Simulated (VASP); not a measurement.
**Absorption of AlAs from time-dependent hybrids**

Aim: the absorption of AlAs from time-dependent DFT with and without exact exchange. The cell is of the zinc-blende type, one of the forms listed for this formula. The start is a cell from a database of measured crystal structures.

Method: LDA; plane waves and PAW (As, Al), in the first sound run; inputs show where later runs differ, in VASP 6.6.1.

Report form: the programs' logs are mostly left out.

## Step 1: Starting point

Symmetry: F-43m, No. 216, cubic system. Conventional cell: a = 5.661 Å, b = 5.661 Å, c = 5.661 Å, α = 90.00°, β = 90.00°, γ = 90.00°. Nearest to As lie 4 Al at 2.45 Å. Nearest to Al lie 4 As at 2.45 Å. Farther neighbours are not listed.

Structure file:

```
As Al
1.0
     0.00000    2.83040    2.83040
     2.83040    0.00000    2.83040
     2.83040    2.83040    0.00000
As Al
1 1
Direct
  0.75000 0.75000 0.75000
  0.00000 0.00000 0.00000
```

## Step 2: Ground state at LDA

Many-body steps start from the orbitals of a self-consistent run, here LDA. A small SIGMA keeps every occupation at zero or full.

File INCAR:

```
SYSTEM = AlAs
PREC = Accurate
ENCUT = 300
EDIFF = 1E-08
NELM = 100
ISMEAR = 0
SIGMA = 0.01
LREAL = .FALSE.
ALGO = Normal
GGA = CA
NBANDS = 10
LORBIT = 11
LWAVE = .TRUE.
LCHARG = .FALSE.
KPAR = 8
```

File POSCAR:

```
AlAs
1.0
    0.0000000000      2.8304000000      2.8304000000
    2.8304000000      0.0000000000      2.8304000000
    2.8304000000      2.8304000000      0.0000000000
As Al
1 1
Direct
    0.7500000000      0.7500000000      0.7500000000
    0.0000000000      0.0000000000      0.0000000000
```

File KPOINTS:

```
Automatic mesh
0
Gamma
6 6 6
0 0 0
```

Potentials, in the order of the species: As and Al (PBE family, release 64).

Started as:

```sh
mpirun -np 8 vasp_std
```

It took 1 s on 8 MPI ranks of Intel Xeon 6975P-C (Granite Rapids), shared host; peak memory 0.94 GiB.

The gap is read on the k-mesh alone, so it is an upper bound where the band edges lie off the mesh. The PAW data sets were made with PBE, though LDA sets exist; this is a small mismatch.

Numbers from this step:

- free energy (TOTEN): -10.49 eV
- Fermi energy: 3.765 eV
- pressure: -0.6240 GPa
- gap on the k-mesh: 1.327 eV
- least direct gap on the k-mesh: 1.895 eV

## Step 3: Empty bands, functional LDA

ALGO = Exact diagonalises the converged Hamiltonian in one step, and LOPTICS writes the k-derivatives of the orbitals (WAVEDER), which give the transition dipoles.

File INCAR:

```
SYSTEM = AlAs
PREC = Accurate
ENCUT = 300
ISMEAR = 0
SIGMA = 0.01
LREAL = .FALSE.
GGA = CA
NBANDS = 24
ALGO = Exact
NELM = 1
LWAVE = .TRUE.
LCHARG = .FALSE.
LOPTICS = .TRUE.
NEDOS = 1000
CSHIFT = 0.1
```

POSCAR is that of step 2.

KPOINTS is that of step 2.

Started as:

```sh
mpirun -np 8 vasp_std
```

Wall time 2.2 s (8 MPI ranks); peak memory 0.88 GiB; 11 s of CPU time.

WAVECAR now holds 24 bands for 8 electrons. Its independent-particle dielectric tensor has xx, yy, zz = 12.2, 12.2, 12.2 on this mesh, which isn't tested for convergence in mesh or bands and lacks local fields.

## Step 4: Casida equation on LDA

This step: time-dependent LDA, Casida form; plane waves and PAW (As, Al) (VASP 6.6.1).

The Casida equation, in the Tamm-Dancoff approximation (ANTIRES = 0), couples the pairs by a local exchange-correlation kernel; a semilocal kernel is short-ranged. On this coarse mesh the spectra break into peaks of single stars of k points, and those at the smallest gap weigh too much.

File INCAR:

```
SYSTEM = AlAs
PREC = Accurate
ENCUT = 300
ISMEAR = 0
SIGMA = 0.01
LREAL = .FALSE.
GGA = CA
NBANDS = 24
ALGO = TDHF
NBANDSO = 4
NBANDSV = 4
OMEGAMAX = 25
NEDOS = 1000
CSHIFT = 0.1
PRECFOCK = Fast
LWAVE = .FALSE.
LCHARG = .FALSE.
ANTIRES = 0
LFXC = .TRUE.
LADDER = .FALSE.
```

POSCAR is that of step 3.

KPOINTS is that of step 3.

Started as:

```sh
mpirun -np 8 vasp_std
```

Run time: 8.6 s. Hardware: 8 MPI ranks; peak memory 1.9 GiB; 57 s of CPU time.

This step gave:

```
lowest excitation : 1.898 eV
```

The imaginary dielectric function, xx has structure finer than the step of the table below, so its rows give means over 1 eV, whole bins alone (the curve runs from 0 to 25 eV). Peaks (eV: height): 2.9: 34.0, 4.1: 48.7.

From 4 filled and 4 empty bands alone, without any pair above OMEGAMAX = 25 eV, so strength is missing wherever others contribute; lines are broadened by CSHIFT, which also makes the tail under the first line. Table of imaginary dielectric function, xx by photon energy; means over each step:

| photon energy (eV) | imaginary dielectric function, xx |
| --- | --- |
| 1 | 0.274 |
| 2 | 2.63 |
| 3 | 12.3 |
| 4 | 25.6 |
| 5 | 7.31 |
| 6 | 6.99 |
| 7 | 7.33 |
| 8 | 3.45 |
| 9 | 1.21 |
| 10 | 1.34 |
| 11 | 0.704 |
| 12 | 0.308 |
| 13 | 0.254 |
| 14 | 0.190 |
| 15 | 0.133 |
| 16 | 0.125 |
| 17 | 0.111 |
| 18 | 0.111 |
| 19 | 0.0483 |
| 20 | 0.0121 |
| 21 | 0.00719 |
| 22 | 0.00566 |
| 23 | 0.00473 |

The lowest excitation lies at 1.898 eV, +3 meV against the direct gap of these orbitals. Peak heights aren't converged with the mesh, least of all at the onset.

## Step 5: Random-phase approximation on LDA

This step: RPA spectrum on LDA; plane waves and PAW (As, Al) (VASP 6.6.1).

With the exchange-correlation kernel off, only the local fields remain: the random-phase approximation.

INCAR: that of step 4 with these lines changed.

```diff
@@ -18,3 +18,3 @@
 ANTIRES = 0
-LFXC = .TRUE.
+LFXC = .FALSE.
 LADDER = .FALSE.
```

POSCAR is that of step 4.

KPOINTS is that of step 4.

Started as:

```sh
mpirun -np 8 vasp_std
```

The job ended after 8 s (8 MPI ranks; peak memory 1.9 GiB).

Numbers from this step:

```yaml
lowest_excitation: 1.900 eV
```

The imaginary dielectric function, xx has structure finer than the step of the table below, so its rows give means over 0.5 eV, whole bins alone (the curve runs from 0 to 25 eV). Peaks (eV: height): 2.93: 30.0, 4.18: 46.3, 7.18: 10.8.

From 4 filled and 4 empty bands alone, without any pair above OMEGAMAX = 25 eV, so strength is missing wherever others contribute; lines are broadened by CSHIFT, which also makes the tail under the first line. Table of imaginary dielectric function, xx by photon energy; means over each step:

photon energy (eV), imaginary dielectric function, xx and a bar:
```
      0.5        0.1 
      1.0        0.2 
      1.5        0.8 #
      2.0        3.4 ###
      2.5        3.1 ###
      3.0       17.7 #################
      3.5        6.5 ######
      4.0       31.4 ##############################
      4.5       17.5 #################
      5.0        6.5 ######
      5.5        7.2 #######
      6.0        6.2 ######
      6.5        6.9 #######
      7.0        8.7 ########
      7.5        6.3 ######
      8.0        4.6 ####
      8.5        2.4 ##
      9.0        1.5 #
      9.5        1.5 #
     10.0        2.1 ##
     10.5        1.4 #
     11.0        1.1 #
     11.5        0.5 
     12.0        0.3 
     12.5        0.7 #
     13.0        0.3 
     13.5        0.2 
     14.0        0.3 
     14.5        0.1 
     15.0        0.2 
     15.5        0.2 
     16.0        0.1 
     16.5        0.2 
     17.0        0.1 
     17.5        0.2 
     18.0        0.1 
     18.5        0.2 
     19.0        0.1 
     19.5        0.0 
     20.0        0.0 
     20.5        0.0 
     21.0        0.0 
     21.5        0.0 
     22.0        0.0 
     22.5        0.0 
     23.0        0.0 
     23.5        0.0 
     24.0        0.0
```

The lowest excitation lies at 1.900 eV, +5 meV against the direct gap of these orbitals. Peak heights aren't converged with the mesh, least of all at the onset.

## Step 6: Orbitals for ground state at HSE06

This step: LDA; plane waves and PAW (As, Al) (VASP 6.6.1).

A hybrid converges faster from good orbitals, so a cheap LDA run writes WAVECAR first.

File INCAR:

```
SYSTEM = AlAs
PREC = Accurate
ENCUT = 300
EDIFF = 1E-05
NELM = 100
ISMEAR = 0
SIGMA = 0.01
LREAL = .FALSE.
ALGO = Normal
GGA = CA
NBANDS = 10
LORBIT = 11
LWAVE = .TRUE.
LCHARG = .FALSE.
KPAR = 8
```

POSCAR is that of step 5.

KPOINTS is that of step 5.

Started as:

```sh
mpirun -np 8 vasp_std
```

Wall time 1.2 s (8 MPI ranks); peak memory 0.9 GiB; 3.9 s of CPU time.

This step gave:

```
pressure          : -0.6058 GPa
gap on the k-mesh : 1.328 eV
```

The run ends at a pressure of -0.61 GPa.

## Step 7: Ground state at HSE06

This step: HSE06; plane waves and PAW (As, Al) (VASP 6.6.1).

The orbitals come from a self-consistent HSE06 run. A small SIGMA keeps every occupation at zero or full.

File INCAR:

```
SYSTEM = AlAs
PREC = Accurate
ENCUT = 300
EDIFF = 1E-08
NELM = 100
ISMEAR = 0
SIGMA = 0.01
LREAL = .FALSE.
ALGO = Normal
LHFCALC = .TRUE.
AEXX = 0.25
GGA = PE
HFSCREEN = 0.2
LASPH = .TRUE.
NBANDS = 10
PRECFOCK = Fast
LORBIT = 11
LWAVE = .TRUE.
LCHARG = .FALSE.
KPAR = 8
```

POSCAR is that of step 6.

KPOINTS is that of step 6.

The WAVECAR or CHGCAR of an earlier step is read.

Started as:

```sh
mpirun -np 8 vasp_std
```

Elapsed: 21 s, on 8 MPI ranks; peak memory 1.7 GiB; 2.4 min of CPU time.

The PAW data sets were made with PBE, which is usual practice but a small mismatch for other functionals.

Numbers from this step:

```yaml
free_energy_toten: -10.99 eV
fermi_energy: 3.518 eV
gap_on_the_k_mesh: 2.104 eV
least_direct_gap_on_the_k_mesh: 2.946 eV
```

## Step 8: Empty bands, functional HSE06

File INCAR:

```
SYSTEM = AlAs
PREC = Accurate
ENCUT = 300
ISMEAR = 0
SIGMA = 0.01
LREAL = .FALSE.
LHFCALC = .TRUE.
AEXX = 0.25
GGA = PE
HFSCREEN = 0.2
LASPH = .TRUE.
NBANDS = 24
PRECFOCK = Fast
ALGO = Exact
NELM = 1
LWAVE = .TRUE.
LCHARG = .FALSE.
LOPTICS = .TRUE.
NEDOS = 1000
CSHIFT = 0.1
```

POSCAR is that of step 7.

KPOINTS is that of step 7.

The WAVECAR or CHGCAR of an earlier step is read.

Started as:

```sh
mpirun -np 8 vasp_std
```

Wall time 96 s (8 MPI ranks); peak memory 1.9 GiB.

## Step 9: Casida equation on HSE06

This step: time-dependent HSE06, Casida form; plane waves and PAW (As, Al) (VASP 6.6.1).

The Casida equation, in the Tamm-Dancoff approximation (ANTIRES = 0), couples the pairs by a local exchange-correlation kernel and by exact exchange, which attracts electron and hole.

File INCAR:

```
SYSTEM = AlAs
PREC = Accurate
ENCUT = 300
ISMEAR = 0
SIGMA = 0.01
LREAL = .FALSE.
LHFCALC = .TRUE.
AEXX = 0.25
GGA = PE
HFSCREEN = 0.2
LASPH = .TRUE.
NBANDS = 24
PRECFOCK = Fast
ALGO = TDHF
NBANDSO = 4
NBANDSV = 4
OMEGAMAX = 25
NEDOS = 1000
CSHIFT = 0.1
LWAVE = .FALSE.
LCHARG = .FALSE.
ANTIRES = 0
LFXC = .TRUE.
LADDER = .TRUE.
```

POSCAR is that of step 8.

KPOINTS is that of step 8.

The WAVECAR or CHGCAR of an earlier step is read.

Started as:

```sh
mpirun -np 8 vasp_std
```

Elapsed: 12 s, on 8 MPI ranks; peak memory 2.6 GiB; 82 s of CPU time.

This step gave:

```yaml
lowest_excitation: 2.917 eV
direct_gap_less_the_lowest_excitation: 0.02910 eV
```

The imaginary dielectric function, xx has structure finer than the step of the table below, so its rows give means over 1 eV, whole bins alone (the curve runs from 0 to 25 eV). Peaks (eV: height): 3.8: 39.0, 4.8: 51.7.

From 4 filled and 4 empty bands alone, without any pair above OMEGAMAX = 25 eV, so strength is missing wherever others contribute; lines are broadened by CSHIFT, which also makes the tail under the first line. The imaginary dielectric function, xx by photon energy; means over each step:

| photon energy (eV) | imaginary dielectric function, xx |
| --- | --- |
| 1 | 0.0922 |
| 2 | 0.330 |
| 3 | 2.87 |
| 4 | 15.3 |
| 5 | 22.1 |
| 6 | 5.41 |
| 7 | 5.52 |
| 8 | 4.90 |
| 9 | 1.88 |
| 10 | 0.800 |
| 11 | 0.853 |
| 12 | 0.469 |
| 13 | 0.186 |
| 14 | 0.238 |
| 15 | 0.125 |
| 16 | 0.149 |
| 17 | 0.106 |
| 18 | 0.0937 |
| 19 | 0.0699 |
| 20 | 0.0573 |
| 21 | 0.0231 |
| 22 | 0.00696 |
| 23 | 0.00560 |
| 24 | 0.00414 |

Some of the lowest 40 states alone, with states under 2.5 meV apart joined, scaled to the strongest line shown. Lines of the exciton spectrum (strongest = 100):

| position (eV) | lines merged | oscillator strength |
| --- | --- | --- |
| 2.917 | 3 | 16 |
| 3.777 | 3 | 100 |
| 3.793 | 3 | 0.0 |
| 3.799 | 2 | 0.0 |
| 3.864 | 3 | 24 |
| 3.875 | 5 | 0.0 |
| 3.880 | 8 | 0.0 |

The lowest excitation lies at 2.917 eV, -29 meV against the direct gap of these orbitals. No second mesh in this session tests these energies, peaks and heights, and most of the distance from the gap can be the mesh's own exchange term.

## Step 10: Random-phase approximation on HSE06

This step: RPA spectrum on HSE06; plane waves and PAW (As, Al) (VASP 6.6.1).

INCAR: that of step 9 with these lines changed.

```diff
@@ -22,3 +22,3 @@
 ANTIRES = 0
-LFXC = .TRUE.
-LADDER = .TRUE.
+LFXC = .FALSE.
+LADDER = .FALSE.
```

POSCAR is that of step 9.

KPOINTS is that of step 9.

Started as:

```sh
mpirun -np 8 vasp_std
```

Run time: 9.2 s. Hardware: 8 MPI ranks; peak memory 2.7 GiB; 62 s of CPU time.

This step gave:

```
lowest excitation : 2.951 eV
```

The imaginary dielectric function, xx has structure finer than the step of the table below, so its rows give means over 1 eV, whole bins alone (the curve runs from 0 to 25 eV). Peaks (eV: height): 3.9: 21.8, 5.2: 42.9, 8.3: 9.26.

From 4 filled and 4 empty bands alone, without any pair above OMEGAMAX = 25 eV, so strength is missing wherever others contribute; lines are broadened by CSHIFT, which also makes the tail under the first line. Table of imaginary dielectric function, xx by photon energy; means over each step:

| photon energy (eV) | imaginary dielectric function, xx |
| --- | --- |
| 1 | 0.0608 |
| 2 | 0.199 |
| 3 | 1.50 |
| 4 | 8.33 |
| 5 | 19.9 |
| 6 | 6.51 |
| 7 | 5.82 |
| 8 | 7.56 |
| 9 | 4.79 |
| 10 | 1.80 |
| 11 | 1.69 |
| 12 | 1.32 |
| 13 | 0.541 |
| 14 | 0.525 |
| 15 | 0.218 |
| 16 | 0.193 |
| 17 | 0.118 |
| 18 | 0.133 |
| 19 | 0.112 |
| 20 | 0.110 |
| 21 | 0.100 |
| 22 | 0.0118 |
| 23 | 0.00858 |
| 24 | 0.00560 |

The lowest excitation lies at 2.951 eV, +5 meV against the direct gap of these orbitals. Peak heights aren't converged with the mesh, least of all at the onset.

## Step 11: Summary

This step: time-dependent LDA, HSE06; plane waves and PAW (VASP 6.6.1).

This step runs nothing: it gathers the runs above.

Cost is wall time times ranks on a shared host, for this step alone, without the steps before it. Excitations by level:

| level | first excitation (eV) | cost (core minutes) |
| --- | --- | --- |
| Casida equation on LDA | 1.898 | 1.15 |
| random phases on LDA | 1.9 | 1.07 |
| Casida equation on HSE06 | 2.917 | 1.63 |
| random phases on HSE06 | 2.951 | 1.23 |

## Step 12: Results

* Casida equation on LDA: lowest vertical excitation 1.898 eV; direct gap 1.895 eV
* RPA on LDA: lowest vertical excitation 1.900 eV; direct gap 1.895 eV
* Casida equation on HSE06: lowest vertical excitation 2.917 eV; direct gap 2.946 eV
* RPA on HSE06: lowest vertical excitation 2.951 eV; direct gap 2.946 eV

**Reading.** Time-dependent HSE06 puts the lowest vertical singlet excitation at 2.917 eV, 0.03 eV below the direct gap of 2.946 eV; the states within 10 meV of it carry 16 % of the strength of the strongest such group among the lowest 40 states. The exchange-correlation kernel and the attraction move the centre of weight of eps2 xx over the computed range by -1.02 eV against the run in the random-phase approximation on HSE06. The LDA kernel binds nothing: its lowest excitation, 1.898 eV, sits at the direct gap of 1.895 eV. For the hybrids, on a mesh this coarse most of the distance from the gap can come from the q = 0 term of the exact exchange, which falls with the number of k points, so it doesn't show which functional binds an exciton. These are vertical excitations; an indirect gap can lie lower. The spectra were run on one mesh, so the distance from the gap isn't shown to be converged; coarse meshes tend to overstate it. Direct gaps by functional: 1.895 eV at LDA and 2.946 eV at HSE06. Exact exchange widens them. Only the bands set by NBANDSO and NBANDSV form pairs, and any pair above OMEGAMAX = 25 eV is dropped, so the spectrum is that of this window; the window can cut degenerate bands. Spin-orbit coupling is left out; with As in the cell it can split or shift band edges, by an amount that depends on which atoms form them and isn't tested here. Not tabulated here, as repeats of values shown or as unfit to read for their mesh, reference level or band range: eps2 curves (empty bands); eps1 curves and static values (Casida equation, empty bands, random phases); line lists of runs without attraction (Casida equation, random phases); gaps (empty bands).

[Lines on the potential files, build, host, timing and source positions are cut from VASP's logs without a mark.]

[Logs are printed without paths, hosts, clocks, repeated set-up lines and the standing remarks that a program may print on its own settings, such as how far it seeks lower states.]

[Hosts, paths, dates, database ids (printed as entryN), source tags and the programs' standing remarks are cut or masked in the printed files.]

[Pressures printed for these runs are not shown converged in the cutoff: they can be off by several GPa and have the wrong sign.]

[In band tables of VASP the shares of atoms and orbitals are scaled to a sum of 1 inside the atoms' spheres.]
